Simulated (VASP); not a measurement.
Si, 2 atoms in the cell. The structure is tetragonal, space group I4_1/amd (No. 141). The conventional cell has a = 3.811 Å, b = 3.811 Å, c = 5.484 Å, α = 90.00°, β = 90.00°, γ = 90.00°. Within 3.1 Å of Si (site symmetry -4m2) lie 4 Si at 2.35 Å.  This cell differs from its parent crystal: film at in-plane strain -0.01.

```yaml
Program: VASP 6.6.1
Task: single point
Functional: r2SCAN
Potentials_or_basis: VASP PAW PBE potentials, release 64 (Si)
Cutoff: 520 eV
k_mesh: 8 × 8 × 8
Occupations: gaussian, width 0.01 eV
Spin: no spin polarisation
Dipole_correction: no
Further_INCAR_settings: ALGO = Normal; EDIFF = 1e-06; NBANDS = 11
```

Potentials or basis: VASP PAW PBE potentials, release 64 (Si).

Command:

```bash
$ cat potpaw_PBE.64/Si/POTCAR > POTCAR
$ cp INCAR.step1 INCAR
$ mpirun -np 1 vasp_std > vasp.out
$ cp INCAR.step2 INCAR
$ mpirun -np 1 vasp_std > vasp.out
```

Hardware: 1 thread of Intel Xeon 6975P-C (shared host).

Task: Estimate the wall time of this run.

Result: It took 78 s on 1 thread of Intel Xeon 6975P-C, on a shared host, peak memory 0.16 GiB. Counts: k points 59.
